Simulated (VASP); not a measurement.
# GaCo: energy at fixed spin moment

GaCo, Pm-3m (no. 221), 2 atoms in the cell. PBE, fixed spin moment; PAW potentials Ga_d, Co (PBE set).

The cell is changed on purpose: volume scaled by 0.97.

Volume against the source cell: 0.97.

## Input

INCAR.step1:
```
PREC     = Accurate       # precision mode
ENCUT    = 450            # plane-wave cutoff, eV
EDIFF    = 1E-7           # SCF threshold, eV
NELM     = 200            # most SCF steps
ALGO     = Normal         # electronic algorithm
ISMEAR   = 1              # smearing method
SIGMA    = 0.1            # smearing width, eV
LREAL    = F              # projectors in reciprocal space
LASPH    = T              # aspherical terms in the spheres
LMAXMIX  = 4              # l up to which the mixer works
LORBIT   = 11             # projections on sites
LWAVE    = F              # write WAVECAR
LCHARG   = F              # write CHGCAR
GGA      = PE             # functional
ISPIN    = 2              # spin polarisation
ISIF     = 2              # what is computed and relaxed
NUPDOWN  = 0.0            # fixed moment
MAGMOM   = 0 0            # initial moments
```

INCAR.step2, as INCAR.step1 but for:
```
- NUPDOWN = 0.0
- MAGMOM = 0 0
+ NUPDOWN = 0.32
+ MAGMOM = 0 0.325
```

INCAR.step3 to INCAR.step9 change the same tags: MAGMOM = 0 0.65, 0 0.975, 0 1.3, 0 1.625, 0 1.95, 0 2.275, 0 2.6; NUPDOWN = 0.65, 0.98, 1.3, 1.62, 1.95, 2.28, 2.6.

INCAR.step10, as INCAR.step9 but for:
```
- NUPDOWN = 2.6
```

KPOINTS:
```
k-points
0
Gamma
  14 14 14
```

POSCAR:
```
GaCo
1.0
    2.8489273052      0.0000000000      0.0000000000
    0.0000000000      2.8489273052      0.0000000000
    0.0000000000      0.0000000000      2.8489273052
Ga Co
1 1
Direct
    0.5000000000      0.5000000000      0.5000000000
    0.0000000000      0.0000000000      0.0000000000
```

Commands (each step's output is kept before the next begins):
```
cat potpaw_PBE.64/Ga_d/POTCAR potpaw_PBE.64/Co/POTCAR > POTCAR
cp INCAR.step1 INCAR
mpirun -np 4 vasp_std > vasp.out
rm WAVECAR CHG
cp INCAR.step2 INCAR
mpirun -np 4 vasp_std > vasp.out
rm WAVECAR CHG
cp INCAR.step3 INCAR
mpirun -np 4 vasp_std > vasp.out
rm WAVECAR CHG
cp INCAR.step4 INCAR
mpirun -np 4 vasp_std > vasp.out
rm WAVECAR CHG
cp INCAR.step5 INCAR
mpirun -np 4 vasp_std > vasp.out
rm WAVECAR CHG
cp INCAR.step6 INCAR
mpirun -np 4 vasp_std > vasp.out
rm WAVECAR CHG
cp INCAR.step7 INCAR
mpirun -np 4 vasp_std > vasp.out
rm WAVECAR CHG
cp INCAR.step8 INCAR
mpirun -np 4 vasp_std > vasp.out
rm WAVECAR CHG
cp INCAR.step9 INCAR
mpirun -np 4 vasp_std > vasp.out
rm WAVECAR CHG
cp INCAR.step10 INCAR
mpirun -np 4 vasp_std > vasp.out
```

## Result

- Moment at the minimum, by a parabola through the lowest point and its neighbours (muB per cell): 0.00
- Energy there by the same parabola, against the smallest moment (meV/atom): 0.0
- Moment left free (muB per cell): 0.04

Energy at fixed total moment:

| Moment (muB per cell) | Energy (meV/atom) | Pressure (GPa) |
|---|---|---|
| 0.00 | 0.0 | 6.5 |
| 0.32 | 5.5 | 7.2 |
| 0.65 | 36.5 | 9.0 |
| 0.98 | 88.6 | 11.3 |
| 1.30 | 165.0 | 14.1 |
| 1.62 | 282.6 | 17.8 |
| 1.95 | 474.5 | 23.0 |
| 2.28 | 707.8 | 30.0 |
| 2.60 | 973.6 | 36.8 |

VASP 6.6.1 took 107 s on 4 cores (Intel Xeon 6975P-C (Granite Rapids)), a shared host.
